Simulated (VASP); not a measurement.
# MnRh (Pm-3m) in VASP: further runs, part 2 of 2

VASP 6.6.1.

## Step 3: Single point, PBEsol, collinear spin, ferromagnetic start (14.17 Å³/atom)

This run uses another cell than the first one, of 14.17 Å³/atom.

File INCAR:

```
  ALGO = Normal
  EDIFF = 1E-7
  ENCUT = 520
  GGA = PS
  ISIF = 2
  ISMEAR = 0
  ISPIN = 2
  LASPH = T
  LCHARG = T
  LELF = T
  LMAXMIX = 4
  LORBIT = 11
  LREAL = F
  LVHAR = T
  LWAVE = F
  MAGMOM = 2.45 0.7
  NBANDS = 25
  NELM = 150
  NUPDOWN = 3.15
  PREC = Accurate
  SIGMA = 0.15
```

File KPOINTS:

```
k-points
0
Gamma
  16 16 16
```

File POSCAR:

```
MnRh
1.0
    3.0484718673      0.0000000000      0.0000000000
    0.0000000000      3.0484718673      0.0000000000
    0.0000000000      0.0000000000      3.0484718673
Mn Rh
1 1
Direct
    0.0000000000      0.0000000000      0.0000000000
    0.5000000000      0.5000000000      0.5000000000
```

Potentials or basis: VASP PAW PBE potentials, release 64 (Mn_pv, Rh_pv).

Launch:

```console
cat potpaw_PBE.64/Mn_pv/POTCAR potpaw_PBE.64/Rh_pv/POTCAR > POTCAR
mpirun -np 1 vasp_std > vasp.out
```

OUTCAR:

```text
EDIFF = 1E-7
   ENCUT = 520
   GGA = PS
   ISIF = 2
   ISMEAR = 0
   ISPIN = 2
   LASPH = T
   LORBIT = 11
   LREAL = F
   NELM = 150
   NUPDOWN = 3.15
   PREC = Accurate

 ion  position               nearest neighbor table
   1  0.000  0.000  0.000-   2 2.64   2 2.64   2 2.64   2 2.64   2 2.64   2 2.64   2 2.64   2 2.64

   2  0.500  0.500  0.500-   1 2.64   1 2.64   1 2.64   1 2.64   1 2.64   1 2.64   1 2.64   1 2.64

  LATTYP: Found a simple cubic cell.
 ALAT       =     3.0484718673

  Lattice vectors:

 A1 = (   3.0484718673,   0.0000000000,   0.0000000000)
 A2 = (   0.0000000000,   3.0484718673,   0.0000000000)
 A3 = (   0.0000000000,   0.0000000000,   3.0484718673)

Analysis of symmetry for initial positions (statically):
=====================================================================
 Subroutine PRICEL returns:
 Original cell was already a primitive cell.

 Routine SETGRP: Setting up the symmetry group for a
 simple cubic supercell.

 Subroutine GETGRP returns: Found 48 space group operations
 (whereof 48 operations were pure point group operations)
 out of a pool of 48 trial point group operations.

The static configuration has the point symmetry O_h .

Analysis of symmetry for dynamics (positions and initial velocities):
=====================================================================
 Subroutine PRICEL returns:
 Original cell was already a primitive cell.

 Routine SETGRP: Setting up the symmetry group for a
 simple cubic supercell.

 Subroutine GETGRP returns: Found 48 space group operations
 (whereof 48 operations were pure point group operations)
 out of a pool of 48 trial point group operations.

The dynamic configuration has the point symmetry O_h .

Analysis of structural, dynamic, and magnetic symmetry:
[... 142 lines left out ...]
 spin polarized calculation
 Gauss-broadening in eV      SIGMA  =   0.15
  energy-cutoff  :      520.00
  volume of cell :       28.33
 maximum number of plane-waves:       777
 NGX is ok and might be reduce to    24
   NGX = 11   NGY = 11   NGZ = 11

 number of electron      28.0000020 magnetization       3.1500007

 Free energy of the ion-electron system (eV)
  ---------------------------------------------------
  ext. energy  EPLUGINS =         0.00000000
  ---------------------------------------------------
  free energy    TOTEN  =       -17.66171781 eV

  energy without entropy =      -17.61347815  energy(sigma->0) =      -17.63759798

 E-fermi :   9.8475     XC(G=0): -13.2605

 val. band max:        9.8468196395   @ k =   0.4375   0.3750   0.2500
 cond. band min:       9.1083110546   @ k =   0.5000   0.5000   0.0000
 fundamental gap:     -0.7385085849
 Fermi energy:         9.1065875932

 spin component 1

 k-point     1 :       0.0000    0.0000    0.0000
  band No.  band energies     occupation
      1     -40.0738      1.00000
      2     -40.0738      1.00000
      3     -40.0738      1.00000
      4     -36.9516      1.00000
      5     -36.9516      1.00000
      6     -36.9516      1.00000
[... 661 lines left out ...]
     24      27.0754      0.00000
     25      28.2241      0.00000

 [... further k-points ...]

 spin component 2

 k-point     1 :       0.0000    0.0000    0.0000
  band No.  band energies     occupation
      1     -37.0332      1.00000
      2     -37.0332      1.00000
      3     -37.0332      1.00000
      4     -36.6597      1.00000
      5     -36.6597      1.00000
      6     -36.6597      1.00000
[... 661 lines left out ...]
     24      27.3234      0.00000
     25      28.8427      0.00000

 [... further k-points ...]
[... 5 lines left out ...]
  --------------------------------------------------------------------------------------
  -------------------------------------------------------------------------------------
  Total       -2.5903239     -2.5903239     -2.5903239      0.0000000      0.0000000      0.0000000
  in kB     -146.4934067   -146.4934067   -146.4934067      0.0000000      0.0000000      0.0000000
  external PRESSURE =    -146.4934067 kB  Pullay stress =       0.0000000 kB

 VOLUME and BASIS-vectors are now :
 -----------------------------------------------------------------------------
  energy-cutoff  :      520.00
  volume of cell :       28.33
      direct lattice vectors                 reciprocal lattice vectors
     3.048471867  0.000000000  0.000000000     0.328033206  0.000000000  0.000000000
     0.000000000  3.048471867  0.000000000     0.000000000  0.328033206  0.000000000
     0.000000000  0.000000000  3.048471867     0.000000000  0.000000000  0.328033206

 POSITION                                       TOTAL-FORCE (eV/Angst)
 -----------------------------------------------------------------------------------
      0.00000      0.00000      0.00000         0.000000      0.000000      0.000000
      1.52424      1.52424      1.52424         0.000000      0.000000      0.000000
 -----------------------------------------------------------------------------------
    total drift:                                0.000000      0.000000     -0.000000

  FREE ENERGIE OF THE ION-ELECTRON SYSTEM (eV)
  ---------------------------------------------------
  free  energy   TOTEN  =       -17.6617178113 eV

  energy  without entropy=      -17.6134781548  energy(sigma->0) =      -17.63759798

 total charge

# of ion       s       p       d       tot
------------------------------------------
    1        0.342   6.273   4.949  11.564
    2        0.389   6.260   7.105  13.753
--------------------------------------------------
tot          0.731  12.532  12.054  25.317

 magnetization (x)

# of ion       s       p       d       tot
------------------------------------------
    1        0.015   0.009   3.069   3.094
    2       -0.025  -0.020   0.035  -0.009
--------------------------------------------------
tot         -0.010  -0.010   3.105   3.084
```

stdout:

```text
POSCAR found type information on POSCAR MnRh
 POSCAR found :  2 types and       2 ions
 scaLAPACK will be used
 -----------------------------------------------------------------------------
|                                                                             |
|                                                                             |
|     You enforced a specific xc type in the INCAR file but a different       |
|     I HOPE YOU KNOW WHAT YOU ARE DOING!                                     |
|                                                                             |
 -----------------------------------------------------------------------------

 LDA part: xc-table for (Slater+PW92), standard interpolation
 POSCAR, INCAR and KPOINTS ok, starting setup
 FFT: planning ... GRIDC
 FFT: planning ... GRID_SOFT
 FFT: planning ... GRID
 WAVECAR not read
 entering main loop
```

Run time: 62 s. Hardware: 1 thread of Intel Xeon 6975P-C (Granite Rapids), shared host; peak memory 0.28 GiB.

What came out:

```yaml
Free_energy: -17.6617 eV
Pressure: -14.6 GPa
Net_moment: 3.15 μB per cell
Site_moments: Mn +3.09; Rh -0.01 μB
Valence_electrons_inside_the_program's_atomic_spheres: Mn 11.56; Rh 13.75
```

Caveat: the cell stands under tension; the PAW data sets were made with another functional, which shifts forces and pressure a little; the total moment is fixed, so each spin has its own Fermi level.

## Step 4: Single point, PBEsol, collinear spin, ferromagnetic start (14.17 Å³/atom)

This run uses another cell than the first one, of 14.17 Å³/atom.

File INCAR:

```
ALGO = Fast ; EDIFF = 1E-6
ENCUT = 520 ; GGA = PS
ISIF = 2 ; ISMEAR = 0
ISPIN = 2 ; LASPH = True
LCHARG = False ; LMAXMIX = 4
LORBIT = 11 ; LREAL = False
LWAVE = False ; MAGMOM = 1.75 0.5
NBANDS = 25 ; NELM = 150
NUPDOWN = 2.25 ; PREC = Accurate
SIGMA = 0.15
```

KPOINTS is that of step 3.

POSCAR is that of step 3.

Launch:

```console
cat potpaw_PBE.64/Mn_pv/POTCAR potpaw_PBE.64/Rh_pv/POTCAR > POTCAR
mpirun -np 1 vasp_std > vasp.out
```

Run time: 61 s. Hardware: 1 thread of Intel Xeon 6975P-C (Granite Rapids), shared host; peak memory 0.28 GiB.

The run converged. Its results:

- Free energy: -17.3162 eV
- Pressure: -17.9 GPa
- Net moment: 2.25 μB per cell
- Site moments: Mn +2.56; Rh -0.35 μB
- Valence electrons inside the program's atomic spheres: Mn 11.58; Rh 13.73

Caveat: the cell stands under tension; the PAW data sets were made with another functional, which shifts forces and pressure a little; the total moment is fixed, so each spin has its own Fermi level.

## Step 5: Overview

```tsv
fixed moment (μB)	cell	pressure (GPa)	moment (μB)
4.5	a = 2.857 Å, 2 atoms	46.4	4.50
3.15	a = 3.048 Å, 2 atoms	-14.6	3.15
2.25	a = 3.048 Å, 2 atoms	-17.9	2.25
```

Alike in all rows: task single point; level PBEsol; potentials or basis VASP PAW PBE potentials, release 64 (Mn_pv, Rh_pv); spin collinear, ferromagnetic start; k mesh 16 × 16 × 16; cutoff (eV) 520; smearing gaussian 0.15 eV.

Caveats: the PAW data sets were made with another functional, which shifts forces and pressure a little; the total moment is fixed, so each spin has its own Fermi level; the cell stands under tension (at least some runs); the cell stands under pressure (at least some runs).

Total energies depend on the potentials used, so only differences within one code and one set of settings carry meaning.
